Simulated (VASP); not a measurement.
# Which magnetic order does CaRhO3 take?

Aim: compare collinear orders of CaRhO3. The start is a computed cell from the Materials Project.

Method: PBEsol, DFT+U (Rh d 2 eV), spin-polarised, from parallel moments; plane waves and PAW (Ca_sv, Rh_pv, O), in the first sound run; inputs show where later runs differ, in VASP 6.6.1.

Report form: the programs' logs are mostly left out.

**1. Starting point**

The structure is orthorhombic, space group Cmcm (No. 63). The conventional cell has a = 3.113 Å, b = 9.802 Å, c = 7.298 Å, α = 90.00°, β = 90.00°, γ = 90.00°. Ca has 8 O at 2.31 to 2.51 Å nearest. Nearest to Rh lie 6 O at 1.97 to 2.03 Å. O has 2 Rh at 1.97 Å and 2 Ca at 2.31 Å nearest. Nearest to O lie 2 Rh at 2.03 Å and 3 Ca at 2.44 to 2.51 Å. Farther neighbours and most contacts between anions are not listed.

**2. Magnetic order, 10 atoms, start order ferro**

Each run starts from other signs of the moments at the same geometry and cutoff; gentle mixing helps it keep them. Any wave vector in a name is a fraction of the reciprocal vectors of the first cell as typed.

INCAR reads:

```
SYSTEM = CaRhO3
PREC = Normal
ENCUT = 480
EDIFF = 1E-06
NELM = 150
ISMEAR = -1
SIGMA = 0.05
LREAL = .FALSE.
ALGO = Normal
GGA = PS
NBANDS = 53
ISPIN = 2
MAGMOM = 0 0 1 1 0 0 0 0 0 0
LDAU = .TRUE.
LDAUTYPE = 2
LDAUL = -1 2 -1
LDAUU = 0 2 0
LDAUJ = 0 0 0
LDAUPRINT = 1
LASPH = .TRUE.
LMAXMIX = 4
LORBIT = 11
LWAVE = .FALSE.
LCHARG = .TRUE.
KPAR = 4
AMIX = 0.2
BMIX = 1E-04
AMIX_MAG = 0.8
BMIX_MAG = 1E-04
```

POSCAR reads:

```
CaRhO3
1.0
    1.5565709103     -4.9009609359      0.0000000000
    1.5565709103      4.9009609359      0.0000000000
    0.0000000000      0.0000000000      7.2975860801
Ca Rh O
2 2 6
Direct
    0.7498370300      0.2501629700      0.2500000000
    0.2501629700      0.7498370300      0.7500000000
    0.0000000000      0.0000000000      0.5000000000
    0.0000000000      0.0000000000      0.0000000000
    0.0755089500      0.9244910500      0.2500000000
    0.9244910500      0.0755089500      0.7500000000
    0.3734113300      0.6265886700      0.4478044100
    0.6265886700      0.3734113300      0.5521955900
    0.3734113300      0.6265886700      0.0521955900
    0.6265886700      0.3734113300      0.9478044100
```

KPOINTS reads:

```
Automatic mesh
0
Gamma
8 8 4
0 0 0
```

PAW data sets: Ca_sv, Rh_pv and O (PBE family, release 64).

Started as:

```
mpirun -np 4 vasp_std
```

Elapsed: 2.3 min, on 4 MPI ranks of Intel Xeon Platinum 8259CL at 2.50GHz (Skylake/Cascade Lake), shared host; peak memory 2.1 GiB.

The magnetic state follows from one typed start and may not be the lowest. The PAW data sets were made with PBE, which is usual practice but a small mismatch for other functionals.

This step gave:

```yaml
electronic_cycles: 18
electrons: 86
free_energy_toten: -66.2032 eV
energy_at_zero_smearing: -66.1882 eV
fermi_energy: 5.284 eV
moment_of_the_cell_from_the_last_line_of_the_log: 1.999 μB
metallic: yes
```

Spin moment in the PAW sphere by atom:

| atom | spin moment in the PAW sphere (μB) |
| --- | --- |
| Ca1 | 0.007 |
| Ca2 | 0.007 |
| Rh3 | 0.565 |
| Rh4 | 0.565 |
| O5 | 0.157 |
| O6 | 0.157 |
| O7 | 0.099 |
| O8 | 0.099 |
| O9 | 0.099 |
| O10 | 0.099 |

Force by atom:

| atom | x (eV/Å) | y (eV/Å) | z (eV/Å) | size |
| --- | --- | --- | --- | --- |
| Ca1 | 0.000 | 0.016 | 0.000 | 0.016 |
| Ca2 | 0.000 | -0.016 | 0.000 | 0.016 |
| Rh3 | 0.000 | 0.000 | 0.000 | 0.000 |
| Rh4 | 0.000 | 0.000 | 0.000 | 0.000 |
| O5 | 0.000 | 0.023 | 0.000 | 0.023 |
| O6 | 0.000 | -0.023 | 0.000 | 0.023 |
| O7 | 0.000 | -0.097 | 0.044 | 0.107 |
| O8 | 0.000 | 0.097 | -0.044 | 0.107 |
| O9 | 0.000 | -0.097 | -0.044 | 0.107 |
| O10 | 0.000 | 0.097 | 0.044 | 0.107 |

Spin density in the bc plane of the conventional cell at fractional x = 0.500, with atoms of Ca and Rh and O within 0.2 Å of it.

Ten even steps from '0' (-0.01 e/Å³) to '9' (0.44 e/Å³), each cell a mean:
```
0003400000002671000000012000
0025200000000121000000000000
0012100000000000000000000000
0000000000000000000000000000
0000000000033000000000000000
0000000000012000000000000000
0001000000000000000000000000
0014200000000000000000000000
0014200000001351000000000000
0004510000002792000000024100
0001100000000584100000024100
0000000000000220000000004400
0000000000000000000000002200
0000000000000000000000000000
0000000000000002410000000000
0000000000000001200000000000
0000000000000000000000001000
0000000000000100000000004300
0000000000000342000000004300
0003310000000694100000035100
```
Columns run along b (9.8 Å), rows up along c (7.3 Å), edges of the conventional cell, whose origin can differ from the input's. Atoms in or near the plane, at fractional coordinates: Ca at (0.75, 0.75), Ca at (0.25, 0.25), Rh at (0.50, 0.00), Rh at (0.50, 0.50), O at (0.42, 0.75), O at (0.58, 0.25), O at (0.13, 0.95), O at (0.87, 0.05), O at (0.13, 0.55), O at (0.87, 0.45).

Valence density in the bc plane of the conventional cell at fractional x = 0.500, with atoms of Ca and Rh and O within 0.2 Å of it. It is the smooth field of the valence electrons, not physical close to the nuclei.

Ten even steps from '_' (0.0 e/Å³) to '@' (9.1 e/Å³), each cell a mean:
```
____--##**::____________==##%%**..______________....____
____--**++..____________..--==::________________________
____..::..______________..________________..____________
____________________..----..__________..--==::__________
____________________::**##--__________::++**==..________
____________________..++++::__________::++++--..________
______________________......____________::::..__________
____..----..______________......________________________
____--##**::____________::++**==..______________________
____::**++..__________..==@@@@##::____________..--::____
______....______________==%%%%**::____________==##++..__
________________________..----::______________--**==..__
______________..______________..______________..::..____
__________..--==::__________..::--::____________________
__________::++**==..________..++##==..__________________
__________::++++--..________..==**--____________________
____________::::..____________......____________________
__________________________......______________::==::____
________________________::++**--..____________==##++..__
____..--::..__________..==@@@@##::____________--**==..__
```
Columns run along b (9.8 Å), rows up along c (7.3 Å), edges of the conventional cell, whose origin can differ from the input's. Atoms in or near the plane, at fractional coordinates: Ca at (0.75, 0.75), Ca at (0.25, 0.25), Rh at (0.50, 0.00), Rh at (0.50, 0.50), O at (0.42, 0.75), O at (0.58, 0.25), O at (0.13, 0.95), O at (0.87, 0.05), O at (0.13, 0.55), O at (0.87, 0.45).

The largest moment at the end is 0.56 μB, and the moments of the cell sum to 2.00 μB.

**3. Magnetic order, 10 atoms, start order antiferro**

This step: PBEsol, DFT+U (Rh d 2 eV), spin-polarised, from moments of both signs; plane waves and PAW (Ca_sv, Rh_pv, O) (VASP 6.6.1).

Changes to INCAR since step 2:

```diff
@@ -12,3 +12,3 @@
 ISPIN = 2
-MAGMOM = 0 0 1 1 0 0 0 0 0 0
+MAGMOM = 0 0 1 -1 0 0 0 0 0 0
 LDAU = .TRUE.
```

POSCAR is that of step 2.

KPOINTS is that of step 2.

Started as:

```
mpirun -np 4 vasp_std
```

Elapsed: 2.3 min, on 4 MPI ranks; peak memory 2.2 GiB.

This step gave:

```
electronic cycles       : 17
free energy (TOTEN)     : -66.1419 eV
energy at zero smearing : -66.1270 eV
Fermi energy            : 5.285 eV
```

Spin moment in the PAW sphere by atom:

| atom | spin moment in the PAW sphere (μB) |
| --- | --- |
| Ca1 | 0.000 |
| Ca2 | 0.000 |
| Rh3 | 0.531 |
| Rh4 | -0.531 |
| O5 | 0.000 |
| O6 | 0.000 |
| O7 | 0.069 |
| O8 | 0.069 |
| O9 | -0.069 |
| O10 | -0.069 |

Force by atom:

| atom | x (eV/Å) | y (eV/Å) | z (eV/Å) | size |
| --- | --- | --- | --- | --- |
| Ca1 | 0.000 | -0.082 | 0.000 | 0.082 |
| Ca2 | 0.000 | 0.082 | 0.000 | 0.082 |
| Rh3 | 0.000 | 0.000 | 0.000 | 0.000 |
| Rh4 | 0.000 | 0.000 | 0.000 | 0.000 |
| O5 | 0.000 | 0.162 | 0.000 | 0.162 |
| O6 | 0.000 | -0.162 | 0.000 | 0.162 |
| O7 | 0.000 | -0.030 | 0.090 | 0.094 |
| O8 | 0.000 | 0.030 | -0.090 | 0.094 |
| O9 | 0.000 | -0.030 | -0.090 | 0.094 |
| O10 | 0.000 | 0.030 | 0.090 | 0.094 |

Spin density in the bc plane of the conventional cell at fractional x = 0.500, with atoms of Ca and Rh and O within 0.2 Å of it.

Values in e/Å³, 11 rows by 16 columns, each cell a mean:
```
 0.00  0.05  0.11  0.00  0.00  0.00  0.01  0.12  0.15  0.00  0.00  0.00  0.00  0.03  0.02  0.00
 0.00  0.04  0.04  0.00  0.00  0.00  0.00  0.00  0.01  0.00  0.00  0.00  0.00  0.00  0.00  0.00
 0.00  0.00  0.00  0.00  0.00  0.00  0.00  0.00  0.00  0.00  0.00  0.00  0.00  0.00  0.00  0.00
 0.00 -0.02 -0.02  0.00  0.00  0.00  0.00  0.00  0.00  0.00  0.00  0.00  0.00  0.00  0.00  0.00
 0.00 -0.07 -0.09  0.00  0.00  0.00  0.00 -0.07 -0.09  0.00  0.00  0.00  0.00 -0.02 -0.01  0.00
 0.00 -0.02 -0.12 -0.01  0.00  0.00  0.00 -0.15 -0.28 -0.01  0.00  0.00 -0.01 -0.10 -0.06  0.00
 0.00  0.00 -0.01  0.00  0.00  0.00  0.00 -0.03 -0.04 -0.01  0.00  0.00  0.00 -0.03 -0.11  0.00
 0.00  0.00  0.00  0.00  0.00  0.00  0.00  0.00  0.00  0.00  0.00  0.00  0.00 -0.01 -0.01  0.00
 0.00  0.00  0.00  0.00  0.00  0.00  0.00  0.00  0.00  0.00  0.00  0.00  0.00  0.00  0.01  0.00
 0.00  0.00  0.00  0.00  0.00  0.00  0.00  0.01  0.01  0.00  0.00  0.00  0.00  0.03  0.09  0.00
 0.00  0.02  0.08  0.01  0.00  0.00  0.00  0.12  0.24  0.02  0.00  0.00  0.00  0.09  0.08  0.00
```
Columns run along b (9.8 Å), rows up along c (7.3 Å), edges of the conventional cell, whose origin can differ from the input's. Atoms in or near the plane, at fractional coordinates: Ca at (0.75, 0.75), Ca at (0.25, 0.25), Rh at (0.50, 0.00), Rh at (0.50, 0.50), O at (0.42, 0.75), O at (0.58, 0.25), O at (0.13, 0.95), O at (0.87, 0.05), O at (0.13, 0.55), O at (0.87, 0.45).

Valence density in the bc plane of the conventional cell at fractional x = 0.500, with atoms of Ca and Rh and O within 0.2 Å of it. It is the smooth field of the valence electrons, not physical close to the nuclei.

Ten even steps from '0' (0.0 e/Å³) to '9' (9.1 e/Å³), each cell a mean:
```
0037620000004796100000011100
0036510000001342000000000000
0012100000001000000001000000
0000000000133100000134200000
0000000000267300000256410000
0000000000155200000255310000
0000000000011100000022100000
0013310000000111000000000000
0037620000002564100000000000
0026510000014997200000013200
0001100000004886200000047510
0000000000001332000000036410
0000000100000001000000012100
0000013420000012320000000000
0000025641000015741000000000
0000025531000014630000000000
0000002210000001110000000000
0000000000000111000000024200
0000000000002663100000047510
0013210000014997200000036410
```
Columns run along b (9.8 Å), rows up along c (7.3 Å), edges of the conventional cell, whose origin can differ from the input's. Atoms in or near the plane, at fractional coordinates: Ca at (0.75, 0.75), Ca at (0.25, 0.25), Rh at (0.50, 0.00), Rh at (0.50, 0.50), O at (0.42, 0.75), O at (0.58, 0.25), O at (0.13, 0.95), O at (0.87, 0.05), O at (0.13, 0.55), O at (0.87, 0.45).

The largest moment at the end is 0.53 μB, and the moments of the cell sum to 0.00 μB.

**4. Magnetic order, 20 atoms, start order antiferro q=(1/2,1/2,0)**

System of this step: CaRhO3. The structure is orthorhombic, space group Cmcm (No. 63). The conventional cell has a = 3.113 Å, b = 9.802 Å, c = 7.298 Å, α = 90.00°, β = 90.00°, γ = 90.00°. Nearest to Ca lie 8 O at 2.31 to 2.51 Å. Nearest to Rh lie 6 O at 1.97 to 2.03 Å. Nearest to O lie 2 Rh at 1.97 Å and 2 Ca at 2.31 Å. Nearest to O lie 2 Rh at 2.03 Å and 3 Ca at 2.44 to 2.51 Å. Farther neighbours and most contacts between anions are not listed.

Changes to INCAR since step 3:

```diff
@@ -7,8 +7,8 @@
 SIGMA = 0.05
-LREAL = .FALSE.
+LREAL = Auto
 ALGO = Normal
 GGA = PS
-NBANDS = 53
+NBANDS = 106
 ISPIN = 2
-MAGMOM = 0 0 1 -1 0 0 0 0 0 0
+MAGMOM = 0 0 0 0 1 -1 1 -1 0 0 0 0 0 0 0 0 0 0 0 0
 LDAU = .TRUE.
@@ -23,3 +23,3 @@
 LWAVE = .FALSE.
-LCHARG = .TRUE.
+LCHARG = .FALSE.
 KPAR = 4
```

POSCAR reads:

```
CaRhO3
1.0
    3.1131418206     -9.8019218718      0.0000000000
    3.1131418206      0.0000000000      0.0000000000
    0.0000000000      0.0000000000      7.2975860801
Ca Rh O
4 4 12
Direct
    0.2498370300      0.2501629700      0.2500000000
    0.7498370300      0.2501629700      0.2500000000
    0.7501629700      0.7498370300      0.7500000000
    0.2501629700      0.7498370300      0.7500000000
    0.0000000000      0.0000000000      0.5000000000
    0.5000000000      0.0000000000      0.5000000000
    0.0000000000      0.0000000000      0.0000000000
    0.5000000000      0.0000000000      0.0000000000
    0.5755089500      0.9244910500      0.2500000000
    0.0755089500      0.9244910500      0.2500000000
    0.4244910500      0.0755089500      0.7500000000
    0.9244910500      0.0755089500      0.7500000000
    0.8734113300      0.6265886700      0.4478044100
    0.3734113300      0.6265886700      0.4478044100
    0.1265886700      0.3734113300      0.5521955900
    0.6265886700      0.3734113300      0.5521955900
    0.8734113300      0.6265886700      0.0521955900
    0.3734113300      0.6265886700      0.0521955900
    0.1265886700      0.3734113300      0.9478044100
    0.6265886700      0.3734113300      0.9478044100
```

KPOINTS reads:

```
Automatic mesh
0
Gamma
4 8 4
0 0 0
```

Started as:

```
mpirun -np 4 vasp_std
```

Wall time 5.9 min (4 MPI ranks); peak memory 3.7 GiB.

The largest moment at the end is 0.56 μB, and the moments of the cell sum to 0.00 μB.

**5. Magnetic order, 20 atoms, start order antiferro q=(1/2,1/2,1/2)**

INCAR is that of step 4.

POSCAR reads:

```
CaRhO3
1.0
    3.1131418206     -9.8019218718      0.0000000000
    3.1131418206      0.0000000000      0.0000000000
    1.5565709103     -4.9009609359      7.2975860801
Ca Rh O
4 4 12
Direct
    0.1248370300      0.2501629700      0.2500000000
    0.6248370300      0.2501629700      0.2500000000
    0.3751629700      0.7498370300      0.7500000000
    0.8751629700      0.7498370300      0.7500000000
    0.7500000000      0.0000000000      0.5000000000
    0.2500000000      0.0000000000      0.5000000000
    0.0000000000      0.0000000000      0.0000000000
    0.5000000000      0.0000000000      0.0000000000
    0.4505089500      0.9244910500      0.2500000000
    0.9505089500      0.9244910500      0.2500000000
    0.0494910500      0.0755089500      0.7500000000
    0.5494910500      0.0755089500      0.7500000000
    0.6495091250      0.6265886700      0.4478044100
    0.1495091250      0.6265886700      0.4478044100
    0.8504908750      0.3734113300      0.5521955900
    0.3504908750      0.3734113300      0.5521955900
    0.8473135350      0.6265886700      0.0521955900
    0.3473135350      0.6265886700      0.0521955900
    0.6526864650      0.3734113300      0.9478044100
    0.1526864650      0.3734113300      0.9478044100
```

KPOINTS reads:

```
Automatic mesh
0
Gamma
8 8 8
0 0 0
```

Started as:

```
mpirun -np 4 vasp_std
```

Elapsed: 16 min, on 4 MPI ranks; peak memory 7.8 GiB; 59 min of CPU time.

Spin moment in the PAW sphere by atom:

| atom | spin moment in the PAW sphere (μB) |
| --- | --- |
| Ca1 | 0.010 |
| Ca2 | -0.010 |
| Ca3 | 0.000 |
| Ca4 | 0.000 |
| Rh5 | 0.543 |
| Rh6 | -0.543 |
| Rh7 | 0.543 |
| Rh8 | -0.543 |
| O9 | -0.155 |
| O10 | 0.155 |
| O11 | 0.000 |
| O12 | 0.000 |
| O13 | 0.094 |
| O14 | -0.094 |
| O15 | 0.073 |
| O16 | -0.073 |
| O17 | 0.094 |
| O18 | -0.094 |
| O19 | -0.073 |
| O20 | 0.073 |

The largest moment at the end is 0.54 μB, and the moments of the cell sum to 0.00 μB.

**6. Magnetic order, 20 atoms, start order antiferro q=(0,0,1/2)**

INCAR is that of step 5.

POSCAR reads:

```
CaRhO3
1.0
    1.5565709103     -4.9009609359      0.0000000000
    1.5565709103      4.9009609359      0.0000000000
    0.0000000000      0.0000000000     14.5951721602
Ca Rh O
4 4 12
Direct
    0.7498370300      0.2501629700      0.1250000000
    0.7498370300      0.2501629700      0.6250000000
    0.2501629700      0.7498370300      0.3750000000
    0.2501629700      0.7498370300      0.8750000000
    0.0000000000      0.0000000000      0.2500000000
    0.0000000000      0.0000000000      0.7500000000
    0.0000000000      0.0000000000      0.0000000000
    0.0000000000      0.0000000000      0.5000000000
    0.0755089500      0.9244910500      0.1250000000
    0.0755089500      0.9244910500      0.6250000000
    0.9244910500      0.0755089500      0.3750000000
    0.9244910500      0.0755089500      0.8750000000
    0.3734113300      0.6265886700      0.2239022050
    0.3734113300      0.6265886700      0.7239022050
    0.6265886700      0.3734113300      0.2760977950
    0.6265886700      0.3734113300      0.7760977950
    0.3734113300      0.6265886700      0.0260977950
    0.3734113300      0.6265886700      0.5260977950
    0.6265886700      0.3734113300      0.4739022050
    0.6265886700      0.3734113300      0.9739022050
```

KPOINTS reads:

```
Automatic mesh
0
Gamma
8 8 2
0 0 0
```

Started as:

```
mpirun -np 4 vasp_std
```

Wall time 12 min (4 MPI ranks); peak memory 4.2 GiB; 37 min of CPU time.

Spin moment in the PAW sphere by atom:

| atom | spin moment in the PAW sphere (μB) |
| --- | --- |
| Ca1 | 0.007 |
| Ca2 | -0.007 |
| Ca3 | 0.000 |
| Ca4 | 0.000 |
| Rh5 | 0.546 |
| Rh6 | -0.546 |
| Rh7 | 0.546 |
| Rh8 | -0.546 |
| O9 | 0.154 |
| O10 | -0.154 |
| O11 | 0.000 |
| O12 | 0.000 |
| O13 | 0.100 |
| O14 | -0.100 |
| O15 | 0.077 |
| O16 | -0.077 |
| O17 | 0.100 |
| O18 | -0.100 |
| O19 | -0.077 |
| O20 | 0.077 |

The largest moment at the end is 0.55 μB, and the moments of the cell sum to 0.00 μB.

**7. Summary**

This step: collinear magnetic orders, PBEsol, DFT+U (Rh d 2 eV); plane waves and PAW (VASP 6.6.1).

No new run; the numbers come from the runs before.

This step gave:

```
mean moment in the lowest run : 0.565 μB
```

Orders, by row:

| order | signs | energy above the lowest (meV/magnetic atom) | total moment (μB) | mean moment on carriers (μB) | gap on the mesh (eV) | signs at the end, of the atoms given a moment |
| --- | --- | --- | --- | --- | --- | --- |
| ferro | ++ | 0 | 1.999 | 0.565 | 0 | ++ |
| antiferro | +- | 30.57 | 0 | 0.531 | 0 | +- |
| antiferro q=(1/2,1/2,0) | +-+- | 1.69 | 0 | 0.563 | 0 | +-+- |
| antiferro q=(1/2,1/2,1/2) | +-+- | 6 | 0 | 0.543 | 0 | +-+- |
| antiferro q=(0,0,1/2) | +-+- | 5.92 | 0 | 0.546 | 0 | +-+- |

**8. Results**

```yaml
lowest_order: fm
mean_moment_in_the_lowest_run: 0.565 μB
```

What this shows: The lowest run started as ferro and holds 0.56 μB on average over the atoms that were given a moment; the next state, from antiferro q=(1/2,1/2,0), lies 1.7 meV a magnetic atom higher. It ends with the signs ++ and a net moment of 2.00 μB a cell: all moments parallel. The cell was not relaxed for each state; their pressures run from -3.9 to -3.7 GPa, which can move the order. On this k mesh the moments and energy differences of a metal are not converged, and no denser mesh was tried, so the order found is tentative. Only these collinear orders were tried, and their comparison leaves spin-orbit coupling out.

[Lines on the potential files, build, host, timing and source positions are cut from VASP's logs without a mark.]

[Logs are printed without paths, hosts, clocks, repeated set-up lines and the standing remarks that a program may print on its own settings, such as how far it seeks lower states.]

[Hosts, paths, dates, database ids (printed as entryN), source tags and the programs' standing remarks are cut or masked in the printed files.]

[Runs that stopped without an error message from VASP are left out.]

[In band tables of VASP the shares of atoms and orbitals are scaled to a sum of 1 inside the atoms' spheres.]
